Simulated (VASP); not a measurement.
# NaSe (Fm-3m) in VASP: a series of runs

The runs below take NaSe through single point, relaxation of cell and atoms, with LDA, BLYP+D3(BJ), PBEsol.

Program: VASP 6.6.1. These are calculated values, not measurements. Logs are shortened: lines on timing, memory, paths and dates and some standing lists are left out, and cuts for length are marked.

### Step 1. The crystal as given

It takes space group Fm-3m (No. 225, cubic). The conventional cell has a = 5.705 Å, b = 5.705 Å, c = 5.705 Å, α = 90.00°, β = 90.00°, γ = 90.00°. Na (site symmetry m-3m) has 6 Se at 2.85 Å as nearest neighbours. Around Se (site symmetry m-3m) lie 6 Na at 2.85 Å.

The cell comes from a database or a generator and needn't be the stable form of this composition.

### Step 2. Single point, LDA

INCAR

```
ALGO = Normal ; EDIFF = 1E-6
ENCUT = 520 ; ISIF = 2
ISMEAR = -1 ; LASPH = T
LCHARG = F ; LREAL = F
LWAVE = F ; NBANDS = 14
NELM = 100 ; PREC = Accurate
SIGMA = 0.05
```

KPOINTS

```
k-points
0
Gamma
  10 10 10
```

POSCAR

```
NaSe
1.0
    0.0000000000      2.8525506821      2.8525506821
    2.8525506821      0.0000000000      2.8525506821
    2.8525506821      2.8525506821      0.0000000000
Na Se
1 1
Direct
    0.0000000000      0.0000000000      0.0000000000
    0.5000000000      0.5000000000      0.5000000000
```

Potentials or basis: VASP PAW LDA potentials, release 64 (Na_pv, Se).

Command:

```bash
$ cat potpaw_LDA.64/Na_pv/POTCAR potpaw_LDA.64/Se/POTCAR > POTCAR
$ mpirun -np 1 vasp_std > vasp.out
```

OUTCAR:

```text
EDIFF = 1E-6
   ENCUT = 520
   ISIF = 2
   ISMEAR = -1
   LASPH = T
   LREAL = F
   NELM = 100
   PREC = Accurate

 ion  position               nearest neighbor table
   1  0.000  0.000  0.000-
   2  0.500  0.500  0.500-

  LATTYP: Found a face centered cubic cell.
 ALAT       =     5.7051013642

  Lattice vectors:

 A1 = (   0.0000000000,   2.8525506821,   2.8525506821)
 A2 = (   2.8525506821,   0.0000000000,   2.8525506821)
 A3 = (   2.8525506821,   2.8525506821,   0.0000000000)

Analysis of symmetry for initial positions (statically):
=====================================================================
 Subroutine PRICEL returns:
 Original cell was already a primitive cell.

 Routine SETGRP: Setting up the symmetry group for a
 face centered cubic supercell.

 Subroutine GETGRP returns: Found 48 space group operations
 (whereof 48 operations were pure point group operations)
 out of a pool of 48 trial point group operations.

The static configuration has the point symmetry O_h .

Analysis of symmetry for dynamics (positions and initial velocities):
=====================================================================
 Subroutine PRICEL returns:
 Original cell was already a primitive cell.

 Routine SETGRP: Setting up the symmetry group for a
 face centered cubic supercell.

 Subroutine GETGRP returns: Found 48 space group operations
 (whereof 48 operations were pure point group operations)
 out of a pool of 48 trial point group operations.

The dynamic configuration has the point symmetry O_h .

 Subroutine INISYM returns: Found 48 space group operations
 (whereof 48 operations are pure point group operations),
 and found     1 'primitive' translations

----------------------------------------------------------------------------------------

                                     Primitive cell

  volume of cell :      46.4227

  direct lattice vectors                    reciprocal lattice vectors
     0.000000000  2.852550682  2.852550682    -0.175281724  0.175281724  0.175281724
     2.852550682  0.000000000  2.852550682     0.175281724 -0.175281724  0.175281724
     2.852550682  2.852550682  0.000000000     0.175281724  0.175281724 -0.175281724

  length of vectors
     4.034115862  4.034115862  4.034115862     0.303596851  0.303596851  0.303596851

  position of ions in fractional coordinates (direct lattice)
     0.000000000  0.000000000  0.000000000
     0.500000000  0.500000000  0.500000000

  ion indices of the primitive-cell ions
   primitive index   ion index
                 1           1
                 2           2

----------------------------------------------------------------------------------------

 KPOINTS: k-points

Automatic generation of k-mesh.
 Grid dimensions read from file:
 generate k-points for:   10   10   10

 Generating k-lattice:

  Cartesian coordinates                     Fractional coordinates (reciprocal lattice)
    -0.017528172  0.017528172  0.017528172     0.100000000  0.000000000  0.000000000
     0.017528172 -0.017528172  0.017528172     0.000000000  0.100000000  0.000000000
     0.017528172  0.017528172 -0.017528172     0.000000000  0.000000000  0.100000000

  Length of vectors
     0.030359685  0.030359685  0.030359685

  Shift w.r.t. Gamma in fractional coordinates (k-lattice)
     0.000000000  0.000000000  0.000000000

 Subroutine IBZKPT returns following result:
 ===========================================

 Found     47 irreducible k-points:

 Following reciprocal coordinates:
            Coordinates               Weight
  0.000000  0.000000  0.000000      1.000000
  0.100000  0.000000  0.000000      8.000000
  0.200000  0.000000  0.000000      8.000000
  0.300000  0.000000  0.000000      8.000000
  0.400000  0.000000  0.000000      8.000000
  0.500000  0.000000  0.000000      4.000000
[... 16 lines left out ...]
  0.300000  0.300000  0.000000      6.000000
  0.400000  0.300000  0.000000     24.000000
 [... further k-points ...]
   k-points           NKPTS =     47   k-points in BZ     NKDIM =     47   number of bands    NBANDS=     14
   number of dos      NEDOS =    301   number of ions     NIONS =      2
   total plane-waves  NPLWV =  27000
   dimension x,y,z NGX =    30 NGY =   30 NGZ =   30
   dimension x,y,z NGXF=    60 NGYF=   60 NGZF=   60
   ions per type =               1   1
   NGX,Y,Z   is equivalent  to a cutoff of  12.36, 12.36, 12.36 a.u.
   NGXF,Y,Z  is equivalent  to a cutoff of  24.73, 24.73, 24.73 a.u.
 SYSTEM =  unknown system
   PREC   = accura    normal or accurate (medium, high low for compatibility)
   ISTART =      0    job   : 0-new  1-cont  2-samecut
   ICHARG =      2    charge: 1-file 2-atom 10-const
   ISPIN  =      1    spin polarized calculation?
   LNONCOLLINEAR =      F non collinear calculations
   LSORBIT =      F    spin-orbit coupling
   LASPH  =      T    aspherical Exc in radial PAW
   ENCUT  =  520.0 eV  38.22 Ry    6.18 a.u.   7.50  7.50  7.50*2*pi/ulx,y,z
   NELM   =    100;   NELMIN=  2; NELMDL= -5     # of ELM steps
   EDIFF  = 0.1E-05   stopping-criterion for ELM
   LREAL  =      F    real-space projection
   EDIFFG = 0.1E-04   stopping-criterion for IOM
   NSW    =      0    number of steps for IOM
   IBRION =     -1    ionic relax: 0-MD 1-quasi-New 2-CG
   NFREE  =      0    steps in history (QN), initial steepest desc. (CG)
   ISIF   =      2    stress and relaxation
   ISYM   =      2    0-nonsym 1-usesym 2-fastsym
   POTIM  = 0.5000    time-step for ionic-motion
   TEBEG  =    0.0;   TEEND  =   0.0 temperature during run
   PSTRESS=    0.0 pullay stress
   NELECT =      13.0000    total number of electrons
   NUPDOWN=      -1.0000    fix difference up-down
   EMIN   =  10.00;   EMAX   =-10.00  energy-range for DOS
   EFERMI =   0.00;   METHOD = LEGACY
   ISMEAR =    -1;   SIGMA  =   0.05  broadening in eV -4-tet -1-fermi 0-gaus
   EFERMI_NEDOS =   21; number of points for ismear=-14 and -15
   IALGO  =     38    algorithm
   IMIX   =      4    mixing-type and parameters
     AMIX     =   0.40;   BMIX     =  1.00
     AMIX_MAG =   1.60;   BMIX_MAG =  1.00
  volume/ion in A,a.u.               =      23.21       156.64
  Fermi-wavevector in a.u.,A,eV,Ry     =   1.071057  2.024004 15.608101  1.147163
  Thomas-Fermi vector in A             =   2.206786
   LORBIT       =      0    0 simple, 1 ext, 2 COOP (PROOUT), +10 PAW based schemes
   GGA     = CA    functional components
   LHFCALC =     F    Hartree Fock is set to
   AEXX    =    0.0000 exact exchange contribution
   IVDW    =     0    specifies the selected vdW correction
   LEPSILON=     F    determine dielectric tensor
   LRPA    =     F    only Hartree local field effects (RPA)
 non-spin polarized calculation
  energy-cutoff  :      520.00
  volume of cell :       46.42
 maximum number of plane-waves:      1267
 NGX is ok and might be reduce to    30
   NGX = 15   NGY = 15   NGZ = 15

 number of electron      12.9999996 magnetization

 Free energy of the ion-electron system (eV)
  ---------------------------------------------------
  ext. energy  EPLUGINS =         0.00000000
  ---------------------------------------------------
  free energy    TOTEN  =        -6.39751490 eV

  energy without entropy =       -6.37147872  energy(sigma->0) =       -6.38449681

 E-fermi :   0.7796     XC(G=0):  -9.0859

 val. band max:        0.7433563954   @ k =   0.4000   0.1000   0.0000
 cond. band min:       0.8032751396   @ k =   0.5000   0.1000   0.0000
 fundamental gap:      0.0599187443
 Fermi energy:         0.7796128065

 k-point     1 :       0.0000    0.0000    0.0000
  band No.  band energies     occupation
      1     -21.2028      2.00000
      2     -21.2028      2.00000
      3     -21.2028      2.00000
      4     -11.0044      2.00000
      5       1.3686      0.00002
      6       1.3686      0.00002
      7       1.3686      0.00002
      8       5.0878      0.00000
      9       9.6177      0.00000
     10       9.6177      0.00000
     11       9.6177      0.00000
     12      12.1562      0.00000
     13      12.1562      0.00000
     14      12.6397      0.00000

 k-point     2 :       0.1000    0.0000    0.0000
  band No.  band energies     occupation
      1     -21.2058      2.00000
      2     -21.2030      2.00000
      3     -21.2030      2.00000
      4     -10.9477      2.00000
      5       0.8572      0.34952
      6       1.3157      0.00004
      7       1.3157      0.00004
      8       5.5823      0.00000
      9       9.2778      0.00000
     10       9.7815      0.00000
     11       9.7815      0.00000
     12      11.8558      0.00000
     13      11.8558      0.00000
     14      13.4179      0.00000

 k-point     3 :       0.2000    0.0000    0.0000
  band No.  band energies     occupation
      1     -21.2134      2.00000
      2     -21.2035      2.00000
      3     -21.2035      2.00000
      4     -10.7929      2.00000
      5      -0.1410      2.00000
      6       1.1837      0.00062
      7       1.1837      0.00062
      8       6.3155      0.00000
      9       9.1594      0.00000
     10      10.0057      0.00000
     11      10.0057      0.00000
     12      11.6908      0.00000
     13      11.6908      0.00000
     14      13.8613      0.00000
[... 324 lines left out ...]
 k-point    23 :       0.3000    0.3000    0.0000
  band No.  band energies     occupation
      1     -21.2188      2.00000
      2     -21.2086      2.00000
      3     -21.2086      2.00000
      4     -10.4851      2.00000
      5      -0.9289      2.00000
      6       0.5607      1.97520
      7       0.5607      1.97520
      8       7.0713      0.00000
      9       7.1170      0.00000
     10      10.1583      0.00000
     11      12.2478      0.00000
     12      12.2478      0.00000
     13      13.4493      0.00000
     14      17.5704      0.00000

 k-point    24 :       0.4000    0.3000    0.0000
  band No.  band energies     occupation
      1     -21.2220      2.00000
      2     -21.2102      2.00000
      3     -21.2095      2.00000
      4     -10.3592      2.00000
      5      -1.2400      2.00000
      6       0.2785      1.99991
      7       0.4455      1.99750
      8       6.8384      0.00000
      9       7.1931      0.00000
     10      10.4363      0.00000
     11      12.2417      0.00000
     12      13.2787      0.00000
     13      14.5784      0.00000
     14      17.6758      0.00000

 [... further k-points ...]
[... 5 lines left out ...]
  --------------------------------------------------------------------------------------
  -------------------------------------------------------------------------------------
  Total        0.0171301      0.0171301      0.0171301      0.0000000      0.0000000     -0.0000000
  in kB        0.5912076      0.5912076      0.5912076      0.0000000      0.0000000     -0.0000000
  external PRESSURE =       0.5912076 kB  Pullay stress =       0.0000000 kB

 VOLUME and BASIS-vectors are now :
 -----------------------------------------------------------------------------
  energy-cutoff  :      520.00
  volume of cell :       46.42
      direct lattice vectors                 reciprocal lattice vectors
     0.000000000  2.852550682  2.852550682    -0.175281724  0.175281724  0.175281724
     2.852550682  0.000000000  2.852550682     0.175281724 -0.175281724  0.175281724
     2.852550682  2.852550682  0.000000000     0.175281724  0.175281724 -0.175281724

 POSITION                                       TOTAL-FORCE (eV/Angst)
 -----------------------------------------------------------------------------------
      0.00000      0.00000      0.00000         0.000000      0.000000      0.000000
      2.85255      2.85255      2.85255        -0.000000     -0.000000     -0.000000
 -----------------------------------------------------------------------------------
    total drift:                               -0.000000      0.000000      0.000000

  FREE ENERGIE OF THE ION-ELECTRON SYSTEM (eV)
  ---------------------------------------------------
  free  energy   TOTEN  =        -6.3975149018 eV

  energy  without entropy=       -6.3714787221  energy(sigma->0) =       -6.38449681
```

Wall time 16 s (1 thread of Intel Xeon Platinum 8375C at 2.90GHz (Ice Lake), shared host); peak memory 0.16 GiB.

What came out:

```
Free energy            : -6.3975 eV
Pressure               : 0.1 GPa
Band gap on the k mesh : none (metal or under the smearing width)
```

Levels at points of the mesh, in eV from the Fermi level:
```tsv
k point	band 3	band 4	band 5	band 6	band 7	band 8	band 9	band 10	band 11	band 12
(0.00, 0.00, 0.00)	-21.98	-11.78	0.59	0.59	0.59	4.31	8.84	8.84	8.84	11.38
(0.50, 0.00, 0.00)	-21.98	-11.11	-2.78	0.10	0.10	5.48	8.68	8.68	11.24	12.05
(0.50, 0.50, 0.00)	-21.99	-10.99	-2.37	-0.55	-0.55	5.37	5.61	11.71	13.82	13.82
```

### Step 3. Single point, BLYP+D3(BJ)

This run uses another cell than the first one, of 23.44 Å³/atom, 1.010 times its volume.

INCAR

```
SYSTEM = NaSe
PREC     = Accurate       ! precision mode
ENCUT    = 520            ! plane-wave cutoff, eV
EDIFF    = 1E-6           ! SCF threshold, eV
ISMEAR   = -1             ! smearing method
SIGMA    = 0.05           ! smearing width, eV
LREAL    = .False.        ! projectors in reciprocal space
LASPH    = .True.         ! aspherical terms in the spheres
NELM     = 60             ! most SCF steps
ALGO     = Normal         ! electronic algorithm
ISIF     = 2              ! what is computed and relaxed
LWAVE    = .False.        ! write WAVECAR
LCHARG   = .False.        ! write CHGCAR
GGA      = B5             ! functional
ALDAX    = 1.0          
AGGAX    = 1.0          
AGGAC    = 1.0          
ALDAC    = 0.0          
IVDW     = 12             ! dispersion correction
VDW_S6   = 1.0          
VDW_S8   = 2.6996       
VDW_A1   = 0.4298       
VDW_A2   = 4.2359       
NBANDS   = 14             ! bands
```

KPOINTS

```
Automatic mesh
0
Gamma
  10 10 10
  0 0 0
```

POSCAR

```
NaSe
1.0
    0.0000000000      2.8619056132      2.8619056132
    2.8619056132      0.0000000000      2.8619056132
    2.8619056132      2.8619056132      0.0000000000
Na Se
1 1
Direct
    0.0000000000      0.0000000000      0.0000000000
    0.5000000000      0.5000000000      0.5000000000
```

Potentials or basis: VASP PAW PBE potentials, release 64 (Na_pv, Se).

Command:

```bash
$ cat potpaw_PBE.64/Na_pv/POTCAR potpaw_PBE.64/Se/POTCAR > POTCAR
$ mpirun -np 1 vasp_std > vasp.out
```

OUTCAR:

```text
SYSTEM = NaSe
   PREC = Accurate
   ENCUT = 520
   EDIFF = 1E-6
   ISMEAR = -1
   LREAL = .False.
   LASPH = .True.
   NELM = 60
   ISIF = 2
   GGA = B5
   IVDW = 12
 IVDW          = 12

 ion  position               nearest neighbor table
   1  0.000  0.000  0.000-
   2  0.500  0.500  0.500-

  LATTYP: Found a face centered cubic cell.
 ALAT       =     5.7238112264

  Lattice vectors:

 A1 = (   0.0000000000,   2.8619056132,   2.8619056132)
 A2 = (   2.8619056132,   0.0000000000,   2.8619056132)
[... 593 lines left out ...]
------------------------ aborting loop because EDIFF is reached ----------------------------------------

 Edisp (eV)   -1.34939

 E8    (eV) :    -1.0031

  FORCE on cell =-STRESS in cart. coord.  units (eV):
  Direction    XX          YY          ZZ          XY          YZ          ZX
  --------------------------------------------------------------------------------------
  -------------------------------------------------------------------------------------
  Total       0.02133     0.02133     0.02133     0.00000     0.00000     0.00000
  in kB       0.72891     0.72891     0.72891     0.00000     0.00000     0.00000
  external pressure =        0.73 kB  Pullay stress =        0.00 kB

 VOLUME and BASIS-vectors are now :
 -----------------------------------------------------------------------------
  energy-cutoff  :      520.00
  volume of cell :       46.88
      direct lattice vectors                 reciprocal lattice vectors
     0.000000000  2.861905613  2.861905613    -0.174708767  0.174708767  0.174708767
     2.861905613  0.000000000  2.861905613     0.174708767 -0.174708767  0.174708767
     2.861905613  2.861905613  0.000000000     0.174708767  0.174708767 -0.174708767

 POSITION                                       TOTAL-FORCE (eV/Angst)
 -----------------------------------------------------------------------------------
      0.00000      0.00000      0.00000         0.000000      0.000000     -0.000000
      2.86191      2.86191      2.86191         0.000000      0.000000      0.000000
 -----------------------------------------------------------------------------------
    total drift:                               -0.000000      0.000000      0.000000

  FREE ENERGIE OF THE ION-ELECTRON SYSTEM (eV)
  ---------------------------------------------------
  free  energy   TOTEN  =        -6.3158232417 eV

  energy  without entropy=       -6.2883635978  energy(sigma->0) =       -6.30209342
```

stdout:

```text
POSCAR found type information on POSCAR NaSe
 POSCAR found :  2 types and       2 ions
 scaLAPACK will be used
 -----------------------------------------------------------------------------
|                                                                             |
|                                                                             |
|     You enforced a specific xc type in the INCAR file but a different       |
|     I HOPE YOU KNOW WHAT YOU ARE DOING!                                     |
|                                                                             |
 -----------------------------------------------------------------------------

 LDA part: xc-table for (Slater(with rela. corr.)+VWN5), standard interpolation
 POSCAR, INCAR and KPOINTS ok, starting setup
 FFT: planning ... GRIDC
 FFT: planning ... GRID_SOFT
 FFT: planning ... GRID
 WAVECAR not read
 entering main loop
```

Run time: 22 s. Hardware: 1 thread of Intel Xeon Platinum 8375C at 2.90GHz (Ice Lake), shared host; peak memory 0.19 GiB.

What came out:

* Free energy: -6.3158 eV
* Pressure: 0.1 GPa
* Band gap on the k mesh: none (metal or under the smearing width)
* Dispersion energy per atom: -0.675 eV

Caveat: the PAW data sets were made with another functional, which shifts forces and pressure a little; pairwise dispersion overbinds metals, which lowers pressure and volume.

### Step 4. Single point, PBEsol

This run uses another cell than the first one, of 24.69 Å³/atom, 1.064 times its volume.

INCAR

```
PREC     = Accurate       # precision mode
ENCUT    = 520            # plane-wave cutoff, eV
EDIFF    = 1E-7           # SCF threshold, eV
ISMEAR   = -1             # smearing method
SIGMA    = 0.05           # smearing width, eV
LREAL    = F              # projectors in reciprocal space
LASPH    = T              # aspherical terms in the spheres
NELM     = 60             # most SCF steps
ALGO     = Normal         # electronic algorithm
ISIF     = 2              # what is computed and relaxed
LWAVE    = F              # write WAVECAR
LCHARG   = F              # write CHGCAR
GGA      = PS             # functional
NBANDS   = 14             # bands
```

KPOINTS

```
regular mesh
0
Gamma
  10 10 10
```

POSCAR

```
NaSe
1.0
    0.0000000000      2.9119847864      2.9119847864
    2.9119847864      0.0000000000      2.9119847864
    2.9119847864      2.9119847864      0.0000000000
Na Se
1 1
Direct
    0.0000000000      0.0000000000      0.0000000000
    0.5000000000      0.5000000000      0.5000000000
```

Command:

```bash
$ cat potpaw_PBE.64/Na_pv/POTCAR potpaw_PBE.64/Se/POTCAR > POTCAR
$ mpirun -np 1 vasp_std > vasp.out
```

It took 14 s on 1 thread of Intel Xeon Platinum 8375C at 2.90GHz (Ice Lake), shared host; peak memory 0.18 GiB.

Results (log left out):

```yaml
Free_energy: -5.9797 eV
Pressure: 0.1 GPa
Band_gap_on_the_k_mesh: none (metal or under the smearing width)
```

Levels at points of the mesh, in eV from the Fermi level:
```csv
k point,band 5,band 6,band 7,band 8,band 9,band 10
"(0.00, 0.00, 0.00)",0.52,0.52,0.52,4.10,8.80,8.80
"(0.50, 0.00, 0.00)",-2.55,0.09,0.09,5.41,8.60,8.60
"(0.50, 0.50, 0.00)",-2.19,-0.51,-0.51,5.37,5.68,11.23
```

Caveat: the PAW data sets were made with another functional, which shifts forces and pressure a little.

[end of part 1 of 2]
